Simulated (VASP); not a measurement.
# MnSb with r2SCAN + rVV10: from relaxation to properties

What structure does MnSb take at this level, and what are its properties? The steps: magnetic order: ferromagnetic, magnetic order: antiferromagnetic within the cell, magnetic order: antiferromagnetic, q = (0, 0, 1/2), magnetic order: antiferromagnetic, q = (1/2, 1/2, 1/2), magnetic order: antiferromagnetic, q = (1/2, 1/2, 0), the orders side by side, relaxing cell and atoms (r2SCAN + rVV10), second relaxation, single point with fields (r2SCAN + rVV10), band structure (r2SCAN + rVV10), total and projected DOS (r2SCAN + rVV10), field gradients at the nuclei (r2SCAN + rVV10) and a single point (r2SCAN + rVV10), changed input. The start is a cell from a database of measured crystal structures.

Main program and level: VASP 6.6.1; r2SCAN with rVV10, spin-polarised from a ferromagnetic start; plane waves and PAW (Mn_pv, Sb), in the first sound run; inputs show where later runs differ.

### Step 1. Starting point

It takes space group P6_3/mmc (No. 194, hexagonal). Conventional cell: a = 4.120 Å, b = 4.120 Å, c = 5.784 Å, α = 90.00°, β = 90.00°, γ = 120.00°. Mn has 6 Sb at 2.78 Å and 2 Mn at 2.89 Å nearest. Sb has 6 Mn at 2.78 Å nearest. Farther neighbours are not listed.

### Step 2. Magnetic order: ferromagnetic

The properties of a magnet depend on its order, so a few collinear patterns are compared first on the cell as listed, beginning with all moments parallel. r2SCAN adds the kinetic-energy density, costs more than a GGA and is run with LASPH. LUSE_VDW switches on a nonlocal correlation term for dispersion.

INCAR reads:

```
SYSTEM = MnSb
PREC = Accurate
ENCUT = 400
EDIFF = 1E-06
NELM = 100
ISMEAR = 0
SIGMA = 0.05
LREAL = .FALSE.
ALGO = Normal
METAGGA = R2SCAN
LUSE_VDW = .TRUE.
IVDW_NL = 2
BPARAM = 11.95
CPARAM = 0.0093
LASPH = .TRUE.
NBANDS = 31
ISPIN = 2
MAGMOM = 4 4 0 0
LMAXMIX = 4
LORBIT = 11
LWAVE = .FALSE.
LCHARG = .FALSE.
KPAR = 8
ISIF = 2
```

POSCAR reads:

```
MnSb
1.0
    4.1200000000      0.0000000000      0.0000000000
   -2.0600000000      3.5680246636      0.0000000000
    0.0000000000      0.0000000000      5.7840000000
Mn Sb
2 2
Direct
    0.0000000000      0.0000000000      0.0000000000
    0.0000000000      0.0000000000      0.5000000000
    0.3333333333      0.6666666667      0.2500000000
    0.6666666667      0.3333333333      0.7500000000
```

KPOINTS reads:

```
Automatic mesh
0
Gamma
6 6 4
0 0 0
```

PAW data sets: Mn_pv and Sb (PBE family, release 64).

On the command line:

```
> mpirun -np 8 vasp_std
```

What it wrote:

```text
[banner, memory and clock lines left out]
running    8 mpi-ranks, on    1 nodes
 distrk:  each k-point on    1 cores,    8 groups
 distr:  one band on    1 cores,    1 groups

 POSCAR found type information on POSCAR MnSb
 POSCAR found :  2 types and       4 ions
|                                                                             |
|           W    W    AA    RRRRR   N    N  II  N    N   GGGG   !!!           |
|           W    W   A  A   R    R  NN   N  II  NN   N  G    G  !!!           |
|           W    W  A    A  R    R  N N  N  II  N N  N  G       !!!           |
|           W WW W  AAAAAA  RRRRR   N  N N  II  N  N N  G  GGG   !            |
|           WW  WW  A    A  R   R   N   NN  II  N   NN  G    G                |
|           W    W  A    A  R    R  N    N  II  N    N   GGGG   !!!           |
|                                                                             |
|     For optimal performance we recommend to set                             |
|       NCORE = 2 up to number-of-cores-per-socket                            |
|     NCORE specifies how many cores store one orbital (NPAR=cpu/NCORE).      |
|     This setting can greatly improve the performance of VASP for DFT.       |
|     The default, NCORE=1 might be grossly inefficient on modern             |
|     multi-core architectures or massively parallel machines. Do your        |
|     Unfortunately you need to use the default for GW and RPA                |
|     calculations (for HF NCORE is supported but not extensively tested      |
|     yet).                                                                   |
|                                                                             |

|                                                                             |
|               ----> ADVICE to this user running VASP <----                  |
|                                                                             |
|     You have switched on vdW-DFT.                                           |
|     This routine was written and supplied by Jiri Klimes. We recommend      |
|     that you carefully read and cite the following publications:            |
|       J. Klimes, D.R. Bowler, A. Michelides                                 |
|          J. Phys.: Cond Matt. 22 022201 (2010)                              |
|       J. Klimes, D.R. Bowler, A. Michelides                                 |
|          Phys. Rev. B. 83, 195131 (2011)                                    |
|     and references therein.                                                 |
|                                                                             |

|                                                                             |
|               ----> ADVICE to this user running VASP <----                  |
|                                                                             |
|     You enforced a specific xc type in the INCAR file but a different       |
|     [... a line on the potential file left out ...]
|     I HOPE YOU KNOW WHAT YOU ARE DOING!                                     |
|                                                                             |

 LDA part: xc-table for (None), standard interpolation
 POSCAR, INCAR and KPOINTS ok, starting setup
 FFT: planning ... GRIDC
 FFT: planning ... GRID_SOFT
 FFT: planning ... GRID
 WAVECAR not read
 entering main loop
       N       E                     dE             d eps       ncg     rms          rms(c)
Total rVV10 correction in eV:      1.0008058    45.3024011
Total rVV10 correction in eV:      1.0008058    45.3024011
Total rVV10 correction in eV:      1.0008058    45.3024011
Total rVV10 correction in eV:      1.0008058    45.3024011
Total rVV10 correction in eV:      1.0008058    45.3024011
Total rVV10 correction in eV:      1.0008058    45.3024011
Total rVV10 correction in eV:      1.0008058    45.3024011
Total rVV10 correction in eV:      1.0008058    45.3024011
DAV:   1     0.235422242525E+03    0.23542E+03   -0.17065E+04  2940   0.101E+03
DAV:   2    -0.726284190370E+02   -0.30805E+03   -0.29454E+03  2779   0.314E+02
DAV:   3    -0.877157501260E+02   -0.15087E+02   -0.14845E+02  3096   0.803E+01
DAV:   4    -0.879718422532E+02   -0.25609E+00   -0.25588E+00  2807   0.104E+01
DAV:   5    -0.879783144675E+02   -0.64722E-02   -0.64722E-02  3060   0.179E+00    0.150E+01
Total rVV10 correction in eV:      0.9628901    45.3024053
Total rVV10 correction in eV:      0.9628901    45.3024053
Total rVV10 correction in eV:      0.9628901    45.3024053
Total rVV10 correction in eV:      0.9628901    45.3024053
Total rVV10 correction in eV:      0.9628901    45.3024053
Total rVV10 correction in eV:      0.9628901    45.3024053
Total rVV10 correction in eV:      0.9628901    45.3024053
Total rVV10 correction in eV:      0.9628901    45.3024053
DAV:   6    -0.822987163465E+02    0.56796E+01   -0.24103E+01  2828   0.517E+01    0.187E+01
Total rVV10 correction in eV:      0.9759529    45.3024064
Total rVV10 correction in eV:      0.9759529    45.3024064
Total rVV10 correction in eV:      0.9759529    45.3024064
Total rVV10 correction in eV:      0.9759529    45.3024064
Total rVV10 correction in eV:      0.9759529    45.3024064
Total rVV10 correction in eV:      0.9759529    45.3024064
Total rVV10 correction in eV:      0.9759529    45.3024064
Total rVV10 correction in eV:      0.9759529    45.3024064
DAV:   7    -0.807836586763E+02    0.15151E+01   -0.48067E+00  2842   0.248E+01    0.612E+00
Total rVV10 correction in eV:      0.9748643    45.3024059
Total rVV10 correction in eV:      0.9748643    45.3024059
Total rVV10 correction in eV:      0.9748643    45.3024059
Total rVV10 correction in eV:      0.9748643    45.3024059
Total rVV10 correction in eV:      0.9748643    45.3024059
Total rVV10 correction in eV:      0.9748643    45.3024059
Total rVV10 correction in eV:      0.9748643    45.3024059
Total rVV10 correction in eV:      0.9748643    45.3024059
DAV:   8    -0.809847403888E+02   -0.20108E+00   -0.34750E-01  2808   0.381E+00    0.376E+00
Total rVV10 correction in eV:      0.9734781    45.3024058
Total rVV10 correction in eV:      0.9734781    45.3024058
Total rVV10 correction in eV:      0.9734781    45.3024058
Total rVV10 correction in eV:      0.9734781    45.3024058
Total rVV10 correction in eV:      0.9734781    45.3024058
Total rVV10 correction in eV:      0.9734781    45.3024058
Total rVV10 correction in eV:      0.9734781    45.3024058
Total rVV10 correction in eV:      0.9734781    45.3024058
DAV:   9    -0.809663704322E+02    0.18370E-01   -0.16191E-01  2704   0.297E+00    0.184E+00
Total rVV10 correction in eV:      0.9736464    45.3024058
Total rVV10 correction in eV:      0.9736464    45.3024058
Total rVV10 correction in eV:      0.9736464    45.3024058
Total rVV10 correction in eV:      0.9736464    45.3024058
Total rVV10 correction in eV:      0.9736464    45.3024058
Total rVV10 correction in eV:      0.9736464    45.3024058
Total rVV10 correction in eV:      0.9736464    45.3024058
Total rVV10 correction in eV:      0.9736464    45.3024058
DAV:  10    -0.810008626690E+02   -0.34492E-01   -0.30839E-02  2695   0.142E+00    0.885E-01
Total rVV10 correction in eV:      0.9736015    45.3024058
Total rVV10 correction in eV:      0.9736015    45.3024058
Total rVV10 correction in eV:      0.9736015    45.3024058
Total rVV10 correction in eV:      0.9736015    45.3024058
Total rVV10 correction in eV:      0.9736015    45.3024058
Total rVV10 correction in eV:      0.9736015    45.3024058
Total rVV10 correction in eV:      0.9736015    45.3024058
Total rVV10 correction in eV:      0.9736015    45.3024058
DAV:  11    -0.810080926141E+02   -0.72299E-02   -0.12352E-02  2923   0.814E-01    0.155E-01
Total rVV10 correction in eV:      0.9736731    45.3024058
Total rVV10 correction in eV:      0.9736731    45.3024058
Total rVV10 correction in eV:      0.9736731    45.3024058
Total rVV10 correction in eV:      0.9736731    45.3024058
Total rVV10 correction in eV:      0.9736731    45.3024058
Total rVV10 correction in eV:      0.9736731    45.3024058
Total rVV10 correction in eV:      0.9736731    45.3024058
Total rVV10 correction in eV:      0.9736731    45.3024058
DAV:  12    -0.810084748055E+02   -0.38219E-03   -0.10944E-03  2716   0.185E-01    0.799E-02
Total rVV10 correction in eV:      0.9737649    45.3024058
Total rVV10 correction in eV:      0.9737649    45.3024058
Total rVV10 correction in eV:      0.9737649    45.3024058
Total rVV10 correction in eV:      0.9737649    45.3024058
Total rVV10 correction in eV:      0.9737649    45.3024058
Total rVV10 correction in eV:      0.9737649    45.3024058
Total rVV10 correction in eV:      0.9737649    45.3024058
Total rVV10 correction in eV:      0.9737649    45.3024058
DAV:  13    -0.810085039150E+02   -0.29109E-04   -0.61066E-05  3001   0.446E-02    0.448E-02
Total rVV10 correction in eV:      0.9738308    45.3024058
Total rVV10 correction in eV:      0.9738308    45.3024058
Total rVV10 correction in eV:      0.9738308    45.3024058
Total rVV10 correction in eV:      0.9738308    45.3024058
Total rVV10 correction in eV:      0.9738308    45.3024058
Total rVV10 correction in eV:      0.9738308    45.3024058
Total rVV10 correction in eV:      0.9738308    45.3024058
Total rVV10 correction in eV:      0.9738308    45.3024058
DAV:  14    -0.810085895820E+02   -0.85667E-04   -0.38948E-05  2716   0.445E-02    0.218E-02
Total rVV10 correction in eV:      0.9738737    45.3024058
Total rVV10 correction in eV:      0.9738737    45.3024058
Total rVV10 correction in eV:      0.9738737    45.3024058
Total rVV10 correction in eV:      0.9738737    45.3024058
Total rVV10 correction in eV:      0.9738737    45.3024058
Total rVV10 correction in eV:      0.9738737    45.3024058
Total rVV10 correction in eV:      0.9738737    45.3024058
Total rVV10 correction in eV:      0.9738737    45.3024058
DAV:  15    -0.810085872439E+02    0.23381E-05   -0.59759E-06  2807   0.162E-02    0.552E-03
Total rVV10 correction in eV:      0.9738798    45.3024058
Total rVV10 correction in eV:      0.9738798    45.3024058
Total rVV10 correction in eV:      0.9738798    45.3024058
Total rVV10 correction in eV:      0.9738798    45.3024058
Total rVV10 correction in eV:      0.9738798    45.3024058
Total rVV10 correction in eV:      0.9738798    45.3024058
Total rVV10 correction in eV:      0.9738798    45.3024058
Total rVV10 correction in eV:      0.9738798    45.3024058
DAV:  16    -0.810085870553E+02    0.18862E-06   -0.44545E-07  1365   0.483E-03
Total rVV10 correction in eV:      0.9738886    45.3024058
Total rVV10 correction in eV:      0.9738886    45.3024058
Total rVV10 correction in eV:      0.9738886    45.3024058
Total rVV10 correction in eV:      0.9738886    45.3024058
Total rVV10 correction in eV:      0.9738886    45.3024058
Total rVV10 correction in eV:      0.9738886    45.3024058
Total rVV10 correction in eV:      0.9738886    45.3024058
Total rVV10 correction in eV:      0.9738886    45.3024058
Total rVV10 correction in eV:      0.9738872    45.3024058
Total rVV10 correction in eV:      0.9738872    45.3024058
Total rVV10 correction in eV:      0.9738872    45.3024058
Total rVV10 correction in eV:      0.9738872    45.3024058
Total rVV10 correction in eV:      0.9738872    45.3024058
Total rVV10 correction in eV:      0.9738872    45.3024058
Total rVV10 correction in eV:      0.9738872    45.3024058
Total rVV10 correction in eV:      0.9738872    45.3024058
   1 F= -.81008587E+02 E0= -.81007921E+02  d E =-.133147E-02  mag=     7.3169
```

The job ended after 86 s (8 MPI ranks of Intel Xeon Platinum 8488C (Sapphire Rapids), shared host; peak memory 3 GiB; 11 min of CPU time).

The logs omit lines about the potential files and the build; timing stands in the text.

Parts of OUTCAR (step 2):

```text
ion  position               nearest neighbor table
   1  0.000  0.000  0.000-   3 2.78   4 2.78   4 2.78   3 2.78   4 2.78   3 2.78   2 2.89   2 2.89

  LATTYP: Found a hexagonal cell.
 ALAT       =     4.1200000000
 C/A-ratio  =     1.4038834951

 Subroutine GETGRP returns: Found 24 space group operations
 (whereof 12 operations were pure point group operations)

The static configuration has the point symmetry D_3d.
 The point group associated with its full space group is D_6h.

 Found     21 irreducible k-points:

   k-points           NKPTS =     21   k-points in BZ     NKDIM =     21   number of bands    NBANDS=     31

   dimension x,y,z NGX =    28 NGY =   28 NGZ =   40
   dimension x,y,z NGXF=    56 NGYF=   56 NGZF=   80

   ENCUT  =  400.0 eV  29.40 Ry    5.42 a.u.   6.72  6.72  9.43*2*pi/ulx,y,z

   NELECT =      36.0000    total number of electrons

 k-points in reciprocal lattice and weights: Automatic mesh
   0.00000000  0.00000000  0.00000000       0.007
   0.16666667  0.00000000  0.00000000       0.042
   0.33333333 -0.00000000  0.00000000       0.042
   0.50000000 -0.00000000  0.00000000       0.021
   0.16666667  0.16666667  0.00000000       0.042
   0.33333333  0.16666667  0.00000000       0.083
   0.33333333  0.33333333  0.00000000       0.014
   0.00000000  0.00000000  0.25000000       0.014
   0.16666667  0.00000000  0.25000000       0.083
[...]
0.33333333  0.16666667  0.50000000       0.083
   0.33333333  0.33333333  0.50000000       0.014

 average (electrostatic) potential at core
       1 -72.4649       2 -72.4649       3 -89.6778       4 -89.6778

 E-fermi :   8.0321

 spin component 1
 k-point     1 :       0.0000    0.0000    0.0000
  band No.  band energies     occupation
    ...
     15       4.3829      1.00000
     16       4.3831      1.00000
     17       5.0666      1.00000
     18       5.0667      1.00000
     19       6.4379      1.00000
     20       8.3486      0.00000
     21       8.3486      0.00000
     22       9.9711      0.00000
     23       9.9711      0.00000
     24      10.6739      0.00000
    ...

 k-point     2 :       0.1667    0.0000    0.0000
  band No.  band energies     occupation
    ...
     17       5.0185      1.00000
     18       5.0650      1.00000
     19       6.3685      1.00000
     20       6.4324      1.00000
     21       7.4213      1.00000
     22       8.7620      0.00000
     23      10.4103      0.00000
     24      10.4714      0.00000
     25      12.2691      0.00000
     26      13.2780      0.00000
    ...

 k-point     3 :       0.3333   -0.0000    0.0000
  band No.  band energies     occupation
    ...
     18       4.9550      1.00000
     19       5.0619      1.00000
     20       6.0336      1.00000
     21       6.1555      1.00000
     22       7.2346      1.00000
     23       8.9687      0.00000
     24      10.7837      0.00000
     25      11.5657      0.00000
     26      12.8640      0.00000
     27      12.9084      0.00000
    ...

 k-point     4 :       0.5000   -0.0000    0.0000
  band No.  band energies     occupation
    ...
     18       4.9118      1.00000
     19       5.0604      1.00000
     20       5.1130      1.00000
     21       5.4614      1.00000
     22       6.4146      1.00000
     23       8.1153      0.00928
     24      10.8490      0.00000
     25      11.3222      0.00000
     26      12.4295      0.00000
     27      12.7169      0.00000
    ...

 k-point     5 :       0.1667    0.1667    0.0000
  band No.  band energies     occupation
    ...
     17       4.9702      1.00000
     18       5.0583      1.00000
     19       5.1129      1.00000
     20       5.9927      1.00000
     21       6.2241      1.00000
     22       8.9701      0.00000
     23       9.0928      0.00000
     24       9.5818      0.00000
     25      11.6208      0.00000
     26      13.0866      0.00000
    ...

 k-point     6 :       0.3333    0.1667    0.0000
  band No.  band energies     occupation
    ...
     18       4.9417      1.00000
     19       5.0586      1.00000
     20       5.1701      1.00000
     21       5.8524      1.00000
     22       7.3830      1.00000
     23       8.1371      0.00149
     24       9.0607      0.00000
     25      10.6426      0.00000
     26      12.6337      0.00000
     27      14.6721      0.00000
    ...

  Total       -0.0807869     -0.0807869     -0.7233741      0.0000000     -0.0000000      0.0000000
  in kB       -1.5222926     -1.5222926    -13.6307634      0.0000000     -0.0000000      0.0000000
  external PRESSURE =      -5.5584495 kB  Pullay stress =       0.0000000 kB

  energy-cutoff  :      400.00
  volume of cell :       85.03
      direct lattice vectors                 reciprocal lattice vectors
     4.120000000  0.000000000  0.000000000     0.242718447  0.140133560  0.000000000
    -2.060000000  3.568024664  0.000000000     0.000000000  0.280267121  0.000000000
     0.000000000  0.000000000  5.784000000     0.000000000  0.000000000  0.172890733

 POSITION                                       TOTAL-FORCE (eV/Angst)
 -----------------------------------------------------------------------------------
      0.00000      0.00000      0.00000        -0.000000     -0.000000      0.000000
      0.00000      0.00000      2.89200        -0.000000     -0.000000      0.000000
     -0.00000      2.37868      1.44600         0.000000     -0.000000      0.000000
      2.06000      1.18934      4.33800        -0.000000      0.000000     -0.000000
 -----------------------------------------------------------------------------------
    total drift:                               -0.000000      0.000000     -0.000000

  FREE ENERGIE OF THE ION-ELECTRON SYSTEM (eV)
  ---------------------------------------------------
  free  energy   TOTEN  =       -81.0085870553 eV

  energy  without entropy=      -81.0072555846  energy(sigma->0) =      -81.00792132

 total charge
# of ion       s       p       d       tot
------------------------------------------
    1        0.293   6.228   4.979  11.500
    2        0.293   6.228   4.979  11.500
    3        1.124   1.318   0.041   2.482
    4        1.124   1.318   0.041   2.482
--------------------------------------------------
tot          2.834  15.092  10.039  27.965

 magnetization (x)
# of ion       s       p       d       tot
------------------------------------------
    1        0.040   0.035   3.714   3.788
    2        0.040   0.035   3.714   3.788
    3        0.012  -0.197   0.005  -0.181
    4        0.012  -0.197   0.005  -0.181
--------------------------------------------------
tot          0.103  -0.325   7.437   7.214

[... 6 further parts left out ...]
```

The k-mesh is coarse for a metal. The PAW data sets were made with PBE, which is usual practice but a small mismatch for other functionals.

This step gave:

```
SCF cycles                                        : 16
electrons                                         : 36
bands                                             : 31
irreducible k-points                              : 21
symmetry operations                               : 24
free energy (TOTEN)                               : -81.0086 eV
energy at zero smearing                           : -81.0079 eV
Fermi energy                                      : 8.032 eV
pressure                                          : -0.5558 GPa
moment of the cell, from the last line of the log : 7.317 μB
metallic                                          : yes
```

Spin moment in the PAW sphere by atom:

```
atom  spin moment in the PAW sphere (μB)
 Mn1                                3.79
 Mn2                                3.79
 Sb3                               -0.18
 Sb4                               -0.18
```

The run ends ferromagnetic with a largest moment of 3.79 μB, and the mesh shows no gap.

[end of part 1 of 12]

[Lines on the potential files, build, host, timing and source positions are cut from VASP's logs without a mark.]

[Logs are printed without paths, hosts, clocks, repeated set-up lines and the standing remarks that a program may print on its own settings, such as how far it seeks lower states.]

[Hosts, paths, dates, database ids (printed as entryN), source tags and the programs' standing remarks are cut or masked in the printed files.]

[A measured line is paired with the nearest computed mode of its activity, which favours agreement.]

[In band tables of VASP the shares of atoms and orbitals are scaled to a sum of 1 inside the atoms' spheres.]
